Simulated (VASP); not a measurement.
# MoRuC2: structure and properties in VASP, part 3 of 4

Wanted: the relaxed cell of MoRuC2 and its properties. The cell is invented: it takes the structure of a Materials Project entry for MoWC2 (space group 25 there), with some of its atoms replaced by other elements, volume scaled by an estimate. It may not be a known or stable phase. The atoms of the start are displaced at random from the sites of a Pmm2 cell.

VASP 6.6.1; TPSS with D3(BJ); plane waves and PAW (Ru_pv, Mo_sv, C); invented cell.

Still holding for the runs below: The k-mesh is coarse for a metal.

So far. Step 2 (Rough relaxation of the start cell): It ends with a largest force of 0.012 eV/Å and a pressure of -0.14 GPa. Step 3 (Relaxing cell and atoms (TPSS + D3(BJ))): It ends with a largest force of 0.002 eV/Å and a pressure of 0.01 GPa. The relaxed cell has a, b, c = 2.784, 2.852, 4.943 Å (conventional setting).

## Step 4: Single point with fields (TPSS + D3(BJ))

The relaxed cell gets a fresh self-consistent run, on a basis set for its own volume, to fix the density and to check the remaining stress.

The input, INCAR:

```
SYSTEM = MoRuC2
PREC = Accurate
ENCUT = 520
EDIFF = 1E-06
NELM = 100
ISMEAR = -1
SIGMA = 0.05
LREAL = .FALSE.
ALGO = Normal
METAGGA = TPSS
IVDW = 12
LASPH = .TRUE.
NBANDS = 24
LORBIT = 11
LWAVE = .FALSE.
LCHARG = .TRUE.
ISIF = 2
LELF = .TRUE.
LVHAR = .TRUE.
```

The input, POSCAR:

```
MoRuC2
1.0
    2.7840944354      0.0000000000      0.0000000000
    0.0000000000      2.8523995122      0.0000000000
    0.0000000000      0.0000000000      4.9425538316
Ru Mo C
1 1 2
Direct
    0.0000000000      0.0000000000      0.6675221601
    0.0000000000      0.5000000000      0.1665390079
    0.5000000000      0.0000000000      0.0076089112
    0.5000000000      0.5000000000      0.4982649207
```

The input, KPOINTS:

```
Automatic mesh
0
Gamma
8 8 5
0 0 0
```

Potentials, in the order of the species: Ru_pv, Mo_sv and C (PBE family, release 64).

On the command line:

```console
> mpirun -np 2 vasp_std
```

Log:

```text
[banner, memory and clock lines left out]
running    2 mpi-ranks, on    1 nodes
 distrk:  each k-point on    2 cores,    1 groups
 distr:  one band on    1 cores,    2 groups

 POSCAR found type information on POSCAR RuMoC
 POSCAR found :  3 types and       4 ions
 [... a notice as in an earlier step ...]

 LDA part: xc-table for (None), standard interpolation
 POSCAR, INCAR and KPOINTS ok, starting setup
 FFT: planning ... GRIDC
 FFT: planning ... GRID_SOFT
 FFT: planning ... GRID
 WAVECAR not read
 entering main loop
       N       E                     dE             d eps       ncg     rms          rms(c)
DAV:   1     0.478917737193E+03    0.47892E+03   -0.24745E+04  5424   0.240E+03
DAV:   2     0.656444709067E+02   -0.41327E+03   -0.39883E+03  4336   0.609E+02
DAV:   3     0.238314432185E+02   -0.41813E+02   -0.40812E+02  6608   0.279E+02
DAV:   4     0.221674498849E+02   -0.16640E+01   -0.16359E+01  4584   0.403E+01
DAV:   5     0.220202895844E+02   -0.14716E+00   -0.14647E+00  6568   0.168E+01    0.699E+01
DAV:   6    -0.628553163733E+02   -0.84876E+02   -0.56706E+02  3800   0.260E+02    0.239E+01
DAV:   7    -0.603802456211E+02    0.24751E+01   -0.64094E+01  4120   0.697E+01    0.135E+01
DAV:   8    -0.578120615174E+02    0.25682E+01   -0.18549E+01  4536   0.281E+01    0.544E+00
DAV:   9    -0.578372786455E+02   -0.25217E-01   -0.77055E-01  3992   0.593E+00    0.363E+00
DAV:  10    -0.578116937890E+02    0.25585E-01   -0.12198E-01  4056   0.326E+00    0.116E+00
DAV:  11    -0.578040749728E+02    0.76188E-02   -0.47302E-02  4952   0.194E+00    0.458E-01
DAV:  12    -0.578037709693E+02    0.30400E-03   -0.48873E-03  4256   0.677E-01    0.342E-01
DAV:  13    -0.578035554523E+02    0.21552E-03   -0.70125E-04  4288   0.234E-01    0.105E-01
DAV:  14    -0.578035401586E+02    0.15294E-04   -0.47194E-05  4392   0.525E-02    0.468E-02
DAV:  15    -0.578035217035E+02    0.18455E-04   -0.42323E-05  3880   0.557E-02    0.184E-02
DAV:  16    -0.578035217880E+02   -0.84518E-07   -0.69758E-07  2464   0.687E-03
   1 F= -.60331816E+02 E0= -.60323009E+02  d E =-.176150E-01
```

It took 1.8 min on 2 MPI ranks of Intel Xeon Platinum 8488C (Sapphire Rapids), shared host; peak memory 0.39 GiB; 3.5 min of CPU time.

From OUTCAR (step 4):

```text
  LATTYP: Found a simple orthorhombic cell.
 ALAT       =     2.7840944354
 B/A-ratio  =     1.0245340373
 C/A-ratio  =     1.7752823930

The static configuration has the point symmetry C_2v.

 Found     75 irreducible k-points:

   ENCUT  =  520.0 eV  38.22 Ry    6.18 a.u.   5.18  5.30  9.19*2*pi/ulx,y,z

   NELECT =      36.0000    total number of electrons

 E-fermi :  13.0725

 k-point     1 :       0.0000    0.0000    0.0000
  band No.  band energies     occupation
    ...
     14       8.2916      2.00000
     15       8.5434      2.00000
     16      11.5969      2.00000
     17      11.6822      2.00000
     18      12.4061      2.00000
     19      13.2577      0.04811
     20      14.4836      0.00000
     21      14.4996      0.00000
     22      15.2469      0.00000
     23      17.4225      0.00000
    ...

 k-point     2 :       0.1250    0.0000    0.0000
  band No.  band energies     occupation
    ...
     15       9.4211      2.00000
     16      10.0708      2.00000
     17      12.1814      2.00000
     18      12.2267      2.00000
     19      12.6028      1.99983
     20      14.3010      0.00000
     21      14.9761      0.00000
     22      15.1923      0.00000
     23      17.5587      0.00000
     24      17.7960      0.00000

 Edisp (eV)   -2.52829

  Total       0.00465     0.00876     0.00328     0.00000     0.00000     0.00000
  in kB       0.18964     0.35778     0.13374     0.00000     0.00000     0.00000
  external pressure =        0.23 kB  Pullay stress =        0.00 kB

 POSITION                                       TOTAL-FORCE (eV/Angst)
 -----------------------------------------------------------------------------------
      0.00000      0.00000      3.29926         0.000000      0.000000      0.002096
      0.00000      1.42620      0.82313         0.000000      0.000000     -0.001656
      1.39205      0.00000      0.03761         0.000000      0.000000      0.000419
      1.39205      1.42620      2.46270         0.000000      0.000000     -0.000859
 -----------------------------------------------------------------------------------
    total drift:                                0.000000      0.000000      0.000331

  FREE ENERGIE OF THE ION-ELECTRON SYSTEM (eV)
  ---------------------------------------------------
  free  energy   TOTEN  =       -60.3318160420 eV

  energy  without entropy=      -60.3142010566  energy(sigma->0) =      -60.32300855

 total charge
# of ion       s       p       d       tot
------------------------------------------
    1        0.338   6.364   6.020  12.723
    2        2.324   6.283   4.088  12.695
    3        0.897   1.518   0.000   2.415
    4        0.894   1.463   0.000   2.357
--------------------------------------------------
tot          4.453  15.629  10.108  30.190

[... 5 parts as in an earlier step ...]

[... 6 further parts left out ...]
```

This step gave:

```yaml
scf_cycles: 16
free_energy_toten: -60.3318 eV
energy_at_zero_smearing: -60.3230 eV
pressure: 0.02271 GPa
```

Valence electrons inside each PAW sphere by angular momentum. Sphere charges, by row:

| atom | s (e) | p (e) | d (e) | tot (e) |
| --- | --- | --- | --- | --- |
| Ru1 | 0.338 | 6.364 | 6.02 | 12.72 |
| Mo2 | 2.324 | 6.283 | 4.088 | 12.7 |
| C3 | 0.897 | 1.518 | 0 | 2.415 |
| C4 | 0.894 | 1.463 | 0 | 2.357 |

ELF in the ac plane at fractional y = 0.000, with atoms of Ru and C within 0.2 Å of it. It is the smooth field of the valence electrons, not physical close to the nuclei.

Ten even steps from '_' (0.00) to '@' (0.78):
```
::--++%%@@##--..--##@@%%++--
::::==##@@@@##**##@@@@##==::
::::--==##@@@@@@@@@@##==--::
--------==##%%%%%%##==------
++++++==--==++**++==--==++++
==++**++------==------++**++
__..==++==::::--::::==++==..
____--++==::::--::::==++--__
____--++==::::--::::==++--__
..::++++--::::--::::--++++::
++++++==::::::::::::::==++++
++++==--::..::::::..::--==++
====--::::..........::::--==
------::::..........::::----
====----::..........::----==
++++==--....______....--==++
++====::....______....::====
====----::..........::----==
====----------------------==
========++**********++======
----==**##%%%%%%%%%%##**==--
----++##@@@@%%%%%%@@@@##++--
::--++%%@@@@**==**@@@@%%++--
::--**@@@@##::__::##@@@@**--
::--**@@@@**..__..**@@@@**--
```
Columns run along a (2.8 Å), rows up along c (4.9 Å). Atoms in or near the plane, at fractional coordinates: Ru at (0.00, 0.67), C at (0.50, 0.01).

Electrostatic potential energy in the ac plane at fractional y = 0.000, with atoms of Ru and C within 0.2 Å of it. With pseudopotentials it is smooth inside the atoms' cores, unlike the true potential.

Values in eV, 24 rows by 14 columns, each cell a mean:
```
 -2  -1  -3  -5 -18 -46 -44 -33 -44 -46 -18  -5  -3  -1
 -3  -3  -3  -5  -9 -25 -43 -47 -43 -25  -9  -5  -3  -3
-14 -12  -8  -5  -6  -8 -15 -19 -15  -8  -6  -5  -8 -12
-32 -30 -24 -15  -7  -5  -5  -5  -5  -5  -7 -15 -24 -30
-49 -47 -40 -29 -16  -5  -3  -3  -3  -5 -16 -29 -40 -47
-61 -59 -53 -41 -26 -10  -2  -3  -2 -10 -26 -41 -53 -59
-64 -64 -61 -49 -33 -15  -3  -3  -3 -15 -33 -49 -61 -64
-64 -64 -63 -52 -35 -17  -4  -3  -4 -17 -35 -52 -63 -64
-64 -63 -61 -49 -33 -15  -3  -3  -3 -15 -33 -49 -61 -63
-60 -59 -53 -41 -26 -10  -2  -2  -2 -10 -26 -41 -53 -59
-49 -47 -40 -29 -15  -4  -1  -1  -1  -4 -15 -29 -40 -47
-32 -29 -23 -14  -6  -1   0   0   0  -1  -6 -14 -23 -29
-14 -12  -8  -4  -1   0   1   1   1   0  -1  -4  -8 -12
 -3  -2  -1   0   0   1   2   2   2   1   0   0  -1  -2
  0   0   0   1   1   2   2   2   2   2   1   1   0   0
  0   0   0   1   2   2   2   2   2   2   2   1   0   0
 -1  -1   0   1   1   2   2   2   2   2   1   1   0  -1
 -2  -2  -1   0   1   1   2   2   2   1   1   0  -1  -2
 -3  -3  -2  -1   0   0  -1  -1  -1   0   0  -1  -2  -3
 -3  -3  -3  -2  -2  -3  -4  -6  -4  -3  -2  -2  -3  -3
 -3  -3  -3  -3  -5 -11 -23 -28 -23 -11  -5  -3  -3  -3
 -2  -2  -3  -4 -11 -33 -47 -46 -47 -33 -11  -4  -3  -2
 -2  -1  -3  -5 -21 -48 -36 -18 -36 -48 -21  -5  -3  -1
 -1  -1  -3  -5 -25 -49 -25   1 -25 -49 -25  -5  -3  -1
```
Columns run along a (2.8 Å; values clipped at the 3rd and 97th percentile), rows up along c (4.9 Å). Atoms in or near the plane, at fractional coordinates: Ru at (0.00, 0.67), C at (0.50, 0.01).

Valence density in the ac plane at fractional y = 0.000, with atoms of Ru and C within 0.2 Å of it. It is the smooth field of the valence electrons, not physical close to the nuclei.

Ten even steps from '_' (0.1 e/Å³) to '@' (8.1 e/Å³):
```
________..............______
__________..........________
____________......__________
....______________________..
----::..______________..::--
##**==::..__________..::==**
@@%%**--..__________..--**%%
@@@@##==..__________..==##@@
@@@@##==..__________..==##@@
%%%%**--..__________..--**%%
++++--..______________..--++
::::..__________________..::
____________________________
____________________________
____________________________
____________________________
____________________________
____________________________
____________________________
____________________________
____________________________
__________..........________
________..............______
________..............______
________..............______
```
Columns run along a (2.8 Å), rows up along c (4.9 Å). Atoms in or near the plane, at fractional coordinates: Ru at (0.00, 0.67), C at (0.50, 0.01).

In this run the pressure is 0.02 GPa, small enough to go on.

## Step 5: Band structure (TPSS + D3(BJ))

The mesh alone shows little of the dispersion and can miss band extrema, so KPOINTS_OPT adds a path through the symmetry points after the self-consistent cycle.

Changes to INCAR since step 4:

```diff
@@ -12,8 +12,6 @@
 LASPH = .TRUE.
-NBANDS = 24
+NBANDS = 32
 LORBIT = 11
 LWAVE = .FALSE.
-LCHARG = .TRUE.
-ISIF = 2
-LELF = .TRUE.
-LVHAR = .TRUE.
+LCHARG = .FALSE.
+KPAR = 2
```

POSCAR is that of step 4.

KPOINTS is that of step 4.

The input, KPOINTS_OPT:

```
Line mode
16
Line-mode
Reciprocal
  0.00000000   0.00000000   0.00000000 GAMMA
  0.50000000   0.00000000   0.00000000 X

  0.50000000   0.00000000   0.00000000 X
  0.50000000   0.50000000   0.00000000 S

  0.50000000   0.50000000   0.00000000 S
  0.00000000   0.50000000   0.00000000 Y

  0.00000000   0.50000000   0.00000000 Y
  0.00000000   0.00000000   0.00000000 GAMMA

  0.00000000   0.00000000   0.00000000 GAMMA
  0.00000000   0.00000000   0.50000000 Z

  0.00000000   0.00000000   0.50000000 Z
  0.50000000   0.00000000   0.50000000 U

  0.50000000   0.00000000   0.50000000 U
  0.50000000   0.50000000   0.50000000 R

  0.50000000   0.50000000   0.50000000 R
  0.00000000   0.50000000   0.50000000 T

  0.00000000   0.50000000   0.50000000 T
  0.00000000   0.00000000   0.50000000 Z

  0.00000000   0.50000000   0.00000000 Y
  0.00000000   0.50000000   0.50000000 T

  0.50000000   0.00000000   0.50000000 U
  0.50000000   0.00000000   0.00000000 X

  0.50000000   0.50000000   0.00000000 S
  0.50000000   0.50000000   0.50000000 R
```

On the command line:

```console
> mpirun -np 2 vasp_std
```

Log:

```text
[... set-up lines as in an earlier step ...]
 entering main loop
       N       E                     dE             d eps       ncg     rms          rms(c)
DAV:   1     0.466369598476E+03    0.46637E+03   -0.23525E+04  7288   0.181E+03
DAV:   2     0.510602012057E+02   -0.41531E+03   -0.39051E+03  5576   0.489E+02
DAV:   3     0.228433629821E+02   -0.28217E+02   -0.27003E+02  8392   0.194E+02
DAV:   4     0.220697876730E+02   -0.77358E+00   -0.76858E+00  6128   0.259E+01
DAV:   5     0.220128974489E+02   -0.56890E-01   -0.56851E-01  8816   0.100E+01    0.699E+01
DAV:   6    -0.628174318808E+02   -0.84830E+02   -0.53389E+02  5344   0.195E+02    0.250E+01
DAV:   7    -0.604907981665E+02    0.23266E+01   -0.51993E+01  5696   0.534E+01    0.138E+01
DAV:   8    -0.578389762459E+02    0.26518E+01   -0.15180E+01  5360   0.213E+01    0.564E+00
DAV:   9    -0.578376470507E+02    0.13292E-02   -0.71103E-01  5288   0.478E+00    0.402E+00
DAV:  10    -0.578131794029E+02    0.24468E-01   -0.10397E-01  5584   0.241E+00    0.129E+00
DAV:  11    -0.578034665275E+02    0.97129E-02   -0.39220E-02  5928   0.129E+00    0.492E-01
DAV:  12    -0.578037395043E+02   -0.27298E-03   -0.12154E-03  5448   0.267E-01    0.359E-01
DAV:  13    -0.578035789529E+02    0.16055E-03   -0.46317E-04  5640   0.163E-01    0.974E-02
DAV:  14    -0.578035445969E+02    0.34356E-04   -0.49105E-05  5368   0.567E-02    0.479E-02
DAV:  15    -0.578035220471E+02    0.22550E-04   -0.36828E-05  5704   0.384E-02    0.217E-02
DAV:  16    -0.578035223831E+02   -0.33599E-06   -0.13845E-06  3352   0.902E-03
   1 F= -.60331817E+02 E0= -.60323009E+02  d E =-.176162E-01
 Start KPOINTS_OPT (optional k-point list driver)
k-point batch [1-75\192]
       N       E                     dE             ncg
DAV:   1     0.101429342799E+05   -0.61380E+05     4800
DAV:   2    -0.192165220147E+05   -0.29359E+05     5448
DAV:   3    -0.200755328328E+05   -0.85901E+03     5848
DAV:   4    -0.200801900932E+05   -0.46573E+01     4960
DAV:   5    -0.200802184176E+05   -0.28324E-01     5792
DAV:   6    -0.200802187553E+05   -0.33768E-03     5160
DAV:   7    -0.200802187612E+05   -0.58668E-05     5200
DAV:   8    -0.200802187613E+05   -0.11982E-06     3352
[...]
k-point batch [151-192\192]
       N       E                     dE             ncg
DAV:   1     0.428339163315E+05   -0.58627E+05     2688
DAV:   2     0.264096985049E+05   -0.16424E+05     3048
DAV:   3     0.259424162409E+05   -0.46728E+03     3272
DAV:   4     0.259398698916E+05   -0.25463E+01     2736
DAV:   5     0.259398544066E+05   -0.15485E-01     3128
DAV:   6     0.259398542201E+05   -0.18649E-03     2952
DAV:   7     0.259398542169E+05   -0.32284E-05     2856
DAV:   8     0.259398542169E+05   -0.68605E-07     1824
```

Wall time 4.8 min (2 MPI ranks); peak memory 0.58 GiB; 9.6 min of CPU time.

OUTCAR, selected parts (step 5):

```text
   k-points           NKPTS =     75   k-points in BZ     NKDIM =     75   number of bands    NBANDS=     32

   NELECT =      36.0000    total number of electrons

 E-fermi :  13.0724

 k-point     1 :       0.0000    0.0000    0.0000
  band No.  band energies     occupation
    ...
     14       8.2916      2.00000
     15       8.5434      2.00000
     16      11.5970      2.00000
     17      11.6820      2.00000
     18      12.4063      2.00000
     19      13.2576      0.04811
     20      14.4836      0.00000
     21      14.4996      0.00000
     22      15.2469      0.00000
     23      17.4226      0.00000
    ...

 Edisp (eV)   -2.52829

  Total       0.00846     0.01102     0.00628     0.00000     0.00000     0.00000
  in kB       0.34534     0.44998     0.25639     0.00000     0.00000     0.00000
  external pressure =        0.35 kB  Pullay stress =        0.00 kB

 POSITION                                       TOTAL-FORCE (eV/Angst)
 -----------------------------------------------------------------------------------
      0.00000      0.00000      3.29926         0.000000      0.000000      0.001934
      0.00000      1.42620      0.82313         0.000000      0.000000     -0.001743
      1.39205      0.00000      0.03761         0.000000      0.000000      0.000570
      1.39205      1.42620      2.46270         0.000000      0.000000     -0.000762
 -----------------------------------------------------------------------------------
    total drift:                                0.000000     -0.000000      0.000096

  FREE ENERGIE OF THE ION-ELECTRON SYSTEM (eV)
  ---------------------------------------------------
  free  energy   TOTEN  =       -60.3318166371 eV

  energy  without entropy=      -60.3142004511  energy(sigma->0) =      -60.32300854

[... 7 parts as in an earlier step ...]

[... 9 further parts left out ...]
```

Spin-orbit coupling is off here; it would split degenerate levels.

Numbers from this step:

```yaml
bands: 32
pressure: 0.03506 GPa
```

Electronic bands along the path, in eV, zero at the Fermi level; # counts the bands kept:

| point | #6 | #7 | #8 | #9 | #10 | #11 | #12 | #13 |
| --- | --- | --- | --- | --- | --- | --- | --- | --- |
| Γ | -4.53 | -1.48 | -1.39 | -0.67 | 0.19 | 1.41 | 1.43 | 2.17 |
| 0.53 of the way | -4.06 | -2.16 | -1.88 | -1.75 | -0.56 | 1.33 | 1.48 | 3.41 |
| X | -3.58 | -2.78 | -2.67 | -0.73 | 0.42 | 1.64 | 2.59 | 2.91 |
| 0.47 of the way | -3.51 | -2.79 | -2.37 | -1.03 | 0.27 | 2.63 | 3.02 | 3.10 |
| S | -2.84 | -2.80 | -2.73 | 0.10 | 2.33 | 2.84 | 3.18 | 3.33 |
| 0.47 of the way | -4.60 | -3.05 | -2.80 | 0.44 | 1.21 | 1.50 | 2.90 | 2.93 |
| Y | -4.51 | -2.42 | -1.80 | -1.58 | -0.54 | 0.39 | 0.54 | 1.58 |
| 0.53 of the way | -3.87 | -3.34 | -1.50 | -1.22 | 0.05 | 0.31 | 1.34 | 2.92 |
| Γ | -4.53 | -1.48 | -1.39 | -0.67 | 0.19 | 1.41 | 1.43 | 2.17 |
| 0.53 of the way | -4.40 | -2.25 | -2.15 | -1.38 | 1.40 | 1.69 | 1.78 | 1.86 |
| Z | -3.84 | -3.28 | -2.91 | -1.36 | 1.38 | 1.45 | 2.09 | 2.86 |
| 0.47 of the way | -3.66 | -3.59 | -3.22 | -1.78 | -0.30 | 0.93 | 2.02 | 3.65 |
| U | -4.30 | -3.53 | -2.79 | -1.99 | 0.23 | 0.88 | 2.16 | 3.23 |
| 0.47 of the way | -3.62 | -3.53 | -2.89 | -0.05 | 0.54 | 1.21 | 2.15 | 3.55 |
| R | -4.89 | -1.12 | -0.84 | 0.11 | 1.20 | 1.96 | 3.50 | 3.56 |
| 0.53 of the way | -4.05 | -2.66 | -2.46 | -0.02 | 1.20 | 1.37 | 1.99 | 3.26 |
| T | -4.84 | -1.61 | -1.46 | -1.03 | 0.23 | 0.60 | 1.80 | 2.44 |
| 0.53 of the way | -4.12 | -3.01 | -2.76 | -1.15 | 0.15 | 1.04 | 1.45 | 2.78 |
| Z | -3.84 | -3.28 | -2.91 | -1.36 | 1.38 | 1.45 | 2.09 | 2.86 |
| jump to Y | -4.51 | -2.42 | -1.80 | -1.58 | -0.54 | 0.39 | 0.54 | 1.58 |
| 0.47 of the way | -4.67 | -2.05 | -1.56 | -1.45 | -0.22 | 0.56 | 1.02 | 1.93 |
| T | -4.84 | -1.61 | -1.46 | -1.03 | 0.23 | 0.60 | 1.80 | 2.44 |
| jump to U | -4.30 | -3.53 | -2.79 | -1.99 | 0.23 | 0.88 | 2.16 | 3.23 |
| 0.47 of the way | -3.80 | -3.14 | -2.41 | -1.96 | 0.74 | 0.92 | 2.32 | 3.14 |
| X | -3.58 | -2.78 | -2.67 | -0.73 | 0.42 | 1.64 | 2.59 | 2.91 |
| jump to S | -2.84 | -2.80 | -2.73 | 0.10 | 2.33 | 2.84 | 3.18 | 3.33 |

Of the projections kept (Ru, Mo, C), the largest for each band there; the rest of the weight can lie on other orbitals:

| point | #6 | #7 | #8 | #9 | #10 | #11 | #12 | #13 |
| --- | --- | --- | --- | --- | --- | --- | --- | --- |
| Γ | Mo 0.78 | C 0.66 | Ru 0.99 | C 0.84 | Ru 0.51 | Ru 0.54 | Mo 0.99 | Ru 0.45 |
| X | Ru 0.45 | Ru 0.77 | Ru 0.60 | Ru 0.48 | Ru 0.74 | Mo 0.74 | C 0.59 | C 0.61 |
| S | C 0.60 | Ru 0.60 | Ru 0.59 | Ru 0.99 | Ru 0.55 | Ru 0.61 | Ru 0.50 | Mo 0.92 |
| Y | Mo 0.46 | Ru 0.69 | Ru 0.76 | Mo 0.47 | Mo 0.74 | Ru 0.41 | Ru 0.74 | Mo 0.55 |
| Γ | Mo 0.78 | C 0.66 | Ru 0.99 | C 0.84 | Ru 0.51 | Ru 0.54 | Mo 0.99 | Ru 0.45 |
| Z | Ru 0.74 | Mo 0.57 | Mo 0.59 | Ru 1.00 | Mo 1.00 | Ru 0.53 | Ru 0.49 | C 0.48 |

There is no gap at this level.

(Part 3 of 4 ends here.)

[Lines on the potential files, build, host, timing and source positions are cut from VASP's logs without a mark.]

[Logs are printed without paths, hosts, clocks, repeated set-up lines and the standing remarks that a program may print on its own settings, such as how far it seeks lower states.]

[Hosts, paths, dates, database ids (printed as entryN), source tags and the programs' standing remarks are cut or masked in the printed files.]

[A measured line is paired with the nearest computed mode of its activity, which favours agreement.]

[In band tables of VASP the shares of atoms and orbitals are scaled to a sum of 1 inside the atoms' spheres.]
